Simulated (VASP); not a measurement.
# YCo2 (Fd-3m) in VASP: single point with r2SCAN+U

Aim: the single point of YCo2 with r2SCAN+U.

Everything below comes from runs of VASP 6.6.1. Logs are shortened: lines on timing, memory, paths and dates and some standing lists are left out, and cuts for length are marked.

**1. The cell of the first run**

Symmetry: Fd-3m, No. 227, cubic system. The conventional cell has a = 7.323 Å, b = 7.323 Å, c = 7.323 Å, α = 90.00°, β = 90.00°, γ = 90.00°. Within 4.0 Å of Y (site symmetry -43m) lie 12 Co at 3.04 Å and 4 Y at 3.17 Å. Within 3.4 Å of Co (site symmetry -3m) lie 6 Co at 2.59 Å and 6 Y at 3.04 Å.

**2. Single point, r2SCAN+U**

Input file POSCAR:

```
YCo2
1.0
    0.0000000000      3.6616260000      3.6616260000
    3.6616260000      0.0000000000      3.6616260000
    3.6616260000      3.6616260000      0.0000000000
Y Co
2 4
Direct
    0.0000000000      0.0000000000      0.0000000000
    0.2500000000      0.2500000000      0.2500000000
    0.6250000000      0.6250000000      0.6250000000
    0.1250000000      0.6250000000      0.6250000000
    0.6250000000      0.6250000000      0.1250000000
    0.6250000000      0.1250000000      0.6250000000
```

Input file INCAR.step1:

```
ALGO = Normal ; EDIFF = 1E-4
ENCUT = 520 ; GGA = PE
ISMEAR = -1 ; LASPH = True
LCHARG = False ; LDAU = True
LDAUJ = 0 0 ; LDAUL = -1 2
LDAUTYPE = 2 ; LDAUU = 0 3.5
LMAXMIX = 4 ; LREAL = False
LWAVE = True ; NBANDS = 38
NELM = 150 ; PREC = Accurate
SIGMA = 0.0379
```

Input file INCAR.step2:

```
ALGO = Normal ; EDIFF = 1E-7
ENCUT = 520 ; ISIF = 2
ISMEAR = -1 ; ISTART = 1
LASPH = True ; LCHARG = False
LDAU = True ; LDAUJ = 0 0
LDAUL = -1 2 ; LDAUPRINT = 1
LDAUTYPE = 2 ; LDAUU = 0 3.5
LMAXMIX = 4 ; LMIXTAU = True
LREAL = False ; LWAVE = False
METAGGA = R2SCAN ; NBANDS = 38
NELM = 150 ; PREC = Accurate
SIGMA = 0.0379
```

Input file KPOINTS:

```
k-points
0
Gamma
  8 8 8
```

Potentials or basis: VASP PAW PBE potentials, release 64 (Y_sv, Co).

The run is started by

```
cat potpaw_PBE.64/Y_sv/POTCAR potpaw_PBE.64/Co/POTCAR > POTCAR
cp INCAR.step1 INCAR
mpirun -np 1 vasp_std > vasp.out
cp INCAR.step2 INCAR
mpirun -np 1 vasp_std > vasp.out
```

OUTCAR:

```text
EDIFF = 1E-7
   ENCUT = 520
   ISIF = 2
   ISMEAR = -1
   ISTART = 1
   LASPH = True
   LREAL = False
   METAGGA = R2SCAN
   NELM = 150
   PREC = Accurate

 ion  position               nearest neighbor table
   1  0.000  0.000  0.000-   5 3.04   6 3.04   4 3.04   5 3.04   4 3.04   6 3.04   3 3.04   3 3.04
                             3 3.04   4 3.04   5 3.04   6 3.04   2 3.17   2 3.17   2 3.17   2 3.17
   2  0.250  0.250  0.250-   4 3.04   6 3.04   4 3.04   5 3.04   5 3.04   6 3.04   3 3.04   6 3.04
                             3 3.04   3 3.04   4 3.04   5 3.04   1 3.17   1 3.17   1 3.17   1 3.17
   3  0.625  0.625  0.625-   4 2.59   5 2.59   6 2.59   5 2.59   6 2.59   4 2.59   1 3.04   2 3.04
                             1 3.04   2 3.04   1 3.04   2 3.04
   4  0.125  0.625  0.625-   3 2.59   5 2.59   6 2.59   3 2.59   5 2.59   6 2.59   2 3.04   1 3.04
                             2 3.04   1 3.04   1 3.04   2 3.04
   5  0.625  0.625  0.125-   3 2.59   3 2.59   4 2.59   6 2.59   6 2.59   4 2.59   1 3.04   2 3.04
                             1 3.04   2 3.04   1 3.04   2 3.04
   6  0.625  0.125  0.625-   3 2.59   5 2.59   3 2.59   4 2.59   5 2.59   4 2.59   1 3.04   2 3.04
                             1 3.04   2 3.04   1 3.04   2 3.04

  LATTYP: Found a face centered cubic cell.
 ALAT       =     7.3232520000

  Lattice vectors:

 A1 = (   0.0000000000,   3.6616260000,   3.6616260000)
 A2 = (   3.6616260000,   0.0000000000,   3.6616260000)
 A3 = (   3.6616260000,   3.6616260000,   0.0000000000)

Analysis of symmetry for initial positions (statically):
=====================================================================
 Subroutine PRICEL returns:
 Original cell was already a primitive cell.

 Routine SETGRP: Setting up the symmetry group for a
 face centered cubic supercell.

 Subroutine GETGRP returns: Found 48 space group operations
 (whereof 24 operations were pure point group operations)
 out of a pool of 48 trial point group operations.

The static configuration has the point symmetry T_d .
 The point group associated with its full space group is O_h .

Analysis of symmetry for dynamics (positions and initial velocities):
=====================================================================
 Subroutine PRICEL returns:
 Original cell was already a primitive cell.

 Routine SETGRP: Setting up the symmetry group for a
 face centered cubic supercell.

 Subroutine GETGRP returns: Found 48 space group operations
 (whereof 24 operations were pure point group operations)
 out of a pool of 48 trial point group operations.

The dynamic configuration has the point symmetry T_d .
 The point group associated with its full space group is O_h .

 Subroutine INISYM returns: Found 48 space group operations
 (whereof 24 operations are pure point group operations),
 and found     1 'primitive' translations

----------------------------------------------------------------------------------------

                                     Primitive cell

  volume of cell :      98.1865

  direct lattice vectors                    reciprocal lattice vectors
     0.000000000  3.661626000  3.661626000    -0.136551357  0.136551357  0.136551357
     3.661626000  0.000000000  3.661626000     0.136551357 -0.136551357  0.136551357
     3.661626000  3.661626000  0.000000000     0.136551357  0.136551357 -0.136551357

  length of vectors
     5.178321150  5.178321150  5.178321150     0.236513889  0.236513889  0.236513889

  position of ions in fractional coordinates (direct lattice)
     0.000000000  0.000000000  0.000000000
     0.250000000  0.250000000  0.250000000
     0.625000000  0.625000000  0.625000000
     0.125000000  0.625000000  0.625000000
[... 66 lines left out ...]
   number of dos      NEDOS =    301   number of ions     NIONS =      6
   total plane-waves  NPLWV =  64000
   dimension x,y,z NGX =    40 NGY =   40 NGZ =   40
   dimension x,y,z NGXF=    80 NGYF=   80 NGZF=   80
   ions per type =               2   4
   NGX,Y,Z   is equivalent  to a cutoff of  12.84, 12.84, 12.84 a.u.
   NGXF,Y,Z  is equivalent  to a cutoff of  25.68, 25.68, 25.68 a.u.
 SYSTEM =  unknown system
   PREC   = accura    normal or accurate (medium, high low for compatibility)
   ISTART =      1    job   : 0-new  1-cont  2-samecut
   ICHARG =      0    charge: 1-file 2-atom 10-const
   ISPIN  =      1    spin polarized calculation?
   LNONCOLLINEAR =      F non collinear calculations
   LSORBIT =      F    spin-orbit coupling
   LASPH  =      T    aspherical Exc in radial PAW
   ENCUT  =  520.0 eV  38.22 Ry    6.18 a.u.   9.63  9.63  9.63*2*pi/ulx,y,z
   NELM   =    150;   NELMIN=  2; NELMDL=  0     # of ELM steps
   EDIFF  = 0.1E-06   stopping-criterion for ELM
   LREAL  =      F    real-space projection
   EDIFFG = 0.1E-05   stopping-criterion for IOM
   NSW    =      0    number of steps for IOM
   IBRION =     -1    ionic relax: 0-MD 1-quasi-New 2-CG
   NFREE  =      0    steps in history (QN), initial steepest desc. (CG)
   ISIF   =      2    stress and relaxation
   ISYM   =      2    0-nonsym 1-usesym 2-fastsym
   POTIM  = 0.5000    time-step for ionic-motion
   TEBEG  =    0.0;   TEEND  =   0.0 temperature during run
   PSTRESS=    0.0 pullay stress
   NELECT =      58.0000    total number of electrons
   NUPDOWN=      -1.0000    fix difference up-down
   EMIN   =  10.00;   EMAX   =-10.00  energy-range for DOS
   EFERMI =   0.00;   METHOD = LEGACY
   ISMEAR =    -1;   SIGMA  =   0.04  broadening in eV -4-tet -1-fermi 0-gaus
   EFERMI_NEDOS =   21; number of points for ismear=-14 and -15
   IALGO  =     38    algorithm
   IMIX   =      4    mixing-type and parameters
     AMIX     =   0.40;   BMIX     =  1.00
     AMIX_MAG =   1.60;   BMIX_MAG =  1.00
  volume/ion in A,a.u.               =      16.36       110.43
  Fermi-wavevector in a.u.,A,eV,Ry     =   1.373621  2.595767 25.671935  1.886834
  Thomas-Fermi vector in A             =   2.499121
   LORBIT       =      0    0 simple, 1 ext, 2 COOP (PROOUT), +10 PAW based schemes
 LDA+U is selected, type is set to LDAUTYPE =  2
   angular momentum for each species LDAUL =    -1    2
   U (eV)           for each species LDAUU =   0.0  3.5
   J (eV)           for each species LDAUJ =   0.0  0.0
   METAGGA = R2SCAN    functional components
   LHFCALC =     F    Hartree Fock is set to
   AEXX    =    0.0000 exact exchange contribution
   IVDW    =     0    specifies the selected vdW correction
   LEPSILON=     F    determine dielectric tensor
   LRPA    =     F    only Hartree local field effects (RPA)
 non-spin polarized calculation
  energy-cutoff  :      520.00
  volume of cell :       98.19
 maximum number of plane-waves:      2685
 NGX is ok and might be reduce to    40
   NGX = 19   NGY = 19   NGZ = 19

atom =   3  type =  2  l = 2

 onsite density matrix

spin component  1
[... 116 lines left out ...]
  o =  0.6111  v =  0.5100 -0.7108  0.3069 -0.2008 -0.3167  0.0000  0.0000  0.0000  0.0000  0.0000      0.0000  0.0000  0.0000  0.0000  0.0000  0.0000  0.0000  0.0000  0.0000  0.0000
  o =  0.6111  v =  0.0000  0.0000  0.0000  0.0000  0.0000  0.5100 -0.7108  0.3069 -0.2008 -0.3167      0.0000  0.0000  0.0000  0.0000  0.0000  0.0000  0.0000  0.0000  0.0000  0.0000
  o =  0.6111  v = -0.5263 -0.1785 -0.3167 -0.7048 -0.3069  0.0000  0.0000  0.0000  0.0000  0.0000      0.0000  0.0000  0.0000  0.0000  0.0000  0.0000  0.0000  0.0000  0.0000  0.0000
  o =  0.6111  v =  0.0000  0.0000  0.0000  0.0000  0.0000 -0.5263 -0.1785 -0.3167 -0.7048 -0.3069      0.0000  0.0000  0.0000  0.0000  0.0000  0.0000  0.0000  0.0000  0.0000  0.0000
  o =  0.8342  v = -0.3601  0.1800  0.8975 -0.1800  0.0000  0.0000  0.0000  0.0000  0.0000  0.0000      0.0000  0.0000  0.0000  0.0000  0.0000  0.0000  0.0000  0.0000  0.0000  0.0000
  o =  0.8342  v =  0.0000  0.0000  0.0000  0.0000  0.0000 -0.3601  0.1800  0.8975 -0.1800  0.0000      0.0000  0.0000  0.0000  0.0000  0.0000  0.0000  0.0000  0.0000  0.0000  0.0000
  o =  0.8342  v = -0.0000 -0.3118 -0.0000 -0.3118  0.8975  0.0000  0.0000  0.0000  0.0000  0.0000      0.0000  0.0000  0.0000  0.0000  0.0000  0.0000  0.0000  0.0000  0.0000  0.0000
  o =  0.8342  v =  0.0000  0.0000  0.0000  0.0000  0.0000 -0.0000 -0.3118 -0.0000 -0.3118  0.8975      0.0000  0.0000  0.0000  0.0000  0.0000  0.0000  0.0000  0.0000  0.0000  0.0000
  o =  0.8352  v =  0.5774  0.5774  0.0000 -0.5774  0.0000  0.0000  0.0000  0.0000  0.0000  0.0000      0.0000  0.0000  0.0000  0.0000  0.0000  0.0000  0.0000  0.0000  0.0000  0.0000
  o =  0.8352  v =  0.0000  0.0000  0.0000  0.0000  0.0000  0.5774  0.5774  0.0000 -0.5774  0.0000      0.0000  0.0000  0.0000  0.0000  0.0000  0.0000  0.0000  0.0000  0.0000  0.0000

 number of electron      57.9999975 magnetization

 Free energy of the ion-electron system (eV)
  ---------------------------------------------------
  ext. energy  EPLUGINS =         0.00000000
  ---------------------------------------------------
  free energy    TOTEN  =       -79.48566277 eV

  energy without entropy =      -79.45011513  energy(sigma->0) =      -79.46788895

 E-fermi :   6.1570     XC(G=0): -12.4972

 val. band max:        6.1472103384   @ k =  -0.2500   0.2500   0.0000
 cond. band min:       6.1699224185   @ k =   0.3750   0.3750   0.0000
 fundamental gap:      0.0227120801
 Fermi energy:         6.1569746430

 k-point     1 :       0.0000    0.0000    0.0000
  band No.  band energies     occupation
      1     -37.5665      2.00000
      2     -37.3746      2.00000
      3     -17.1144      2.00000
      4     -17.1144      2.00000
      5     -17.1144      2.00000
      6     -16.6662      2.00000
[... 973 lines left out ...]
     37       9.1152      0.00000
     38       9.2573      0.00000

 [... further k-points ...]

------------------------ aborting loop because EDIFF is reached ----------------------------------------

  FORCE on cell =-STRESS in cart. coord.  units (eV):
  Direction    XX          YY          ZZ          XY          YZ          ZX
  --------------------------------------------------------------------------------------
  -------------------------------------------------------------------------------------
  Total       -8.5698982     -8.5698982     -8.5698982      0.0000000      0.0000000      0.0000000
  in kB     -139.8409291   -139.8409291   -139.8409291      0.0000000      0.0000000      0.0000000
  external PRESSURE =    -139.8409291 kB  Pullay stress =       0.0000000 kB

 VOLUME and BASIS-vectors are now :
 -----------------------------------------------------------------------------
  energy-cutoff  :      520.00
  volume of cell :       98.19
      direct lattice vectors                 reciprocal lattice vectors
     0.000000000  3.661626000  3.661626000    -0.136551357  0.136551357  0.136551357
     3.661626000  0.000000000  3.661626000     0.136551357 -0.136551357  0.136551357
     3.661626000  3.661626000  0.000000000     0.136551357  0.136551357 -0.136551357

 POSITION                                       TOTAL-FORCE (eV/Angst)
 -----------------------------------------------------------------------------------
      0.00000      0.00000      0.00000         0.000000      0.000000      0.000000
      1.83081      1.83081      1.83081        -0.000000     -0.000000     -0.000000
      4.57703      4.57703      4.57703        -0.000000      0.000000     -0.000000
      4.57703      2.74622      2.74622        -0.000000      0.000000     -0.000000
      2.74622      2.74622      4.57703        -0.000000      0.000000     -0.000000
      2.74622      4.57703      2.74622        -0.000000      0.000000     -0.000000
 -----------------------------------------------------------------------------------
    total drift:                                0.000000      0.000000      0.000000

  FREE ENERGIE OF THE ION-ELECTRON SYSTEM (eV)
  ---------------------------------------------------
  free  energy   TOTEN  =       -79.4856627665 eV

  energy  without entropy=      -79.4501151290  energy(sigma->0) =      -79.46788895
```

It took 9.5 min on 1 thread of Intel Xeon Platinum 8488C (Sapphire Rapids), shared host; peak memory 0.33 GiB.

Results:

```
Free energy            : -79.4857 eV
Pressure               : -14.0 GPa
Band gap on the k mesh : zero (bands 29 and 30 overlap by 0.61 eV)
```

Levels at points of the mesh, in eV from the Fermi level:
| k point | band 27 | band 28 | band 29 | band 30 | band 31 | band 32 |
| --- | --- | --- | --- | --- | --- | --- |
| (0.00, 0.00, 0.00) | -0.55 | -0.55 | 0.31 | 0.31 | 0.31 | 1.22 |
| (0.50, 0.00, 0.00) | -0.74 | -0.34 | -0.34 | 1.21 | 1.25 | 1.32 |
| (0.50, 0.50, 0.00) | -0.45 | -0.45 | -0.30 | -0.30 | 0.38 | 0.38 |

Eigenvalues of the final occupation matrices:
```csv
site,spin,trace,eigenvalues
site 3 d,1,3.73,0.61 0.61 0.83 0.83 0.84
site 3 d,2,3.73,0.61 0.61 0.83 0.83 0.84
site 4 d,1,3.73,0.61 0.61 0.83 0.83 0.84
site 4 d,2,3.73,0.61 0.61 0.83 0.83 0.84
site 5 d,1,3.73,0.61 0.61 0.83 0.83 0.84
site 5 d,2,3.73,0.61 0.61 0.83 0.83 0.84
site 6 d,1,3.73,0.61 0.61 0.83 0.83 0.84
site 6 d,2,3.73,0.61 0.61 0.83 0.83 0.84
```

Caveat: the cell stands under tension; the PAW data sets were made with another functional, which shifts forces and pressure a little; the run has no spin polarisation; U without spin polarisation on a metal has little footing; the U is typed as a test and isn't derived for this compound. Spin polarisation is off, so any magnetic state and its effect on volume and gap are missing.

The gap in the log of VASP goes by the Fermi energy; the results here count the filled bands.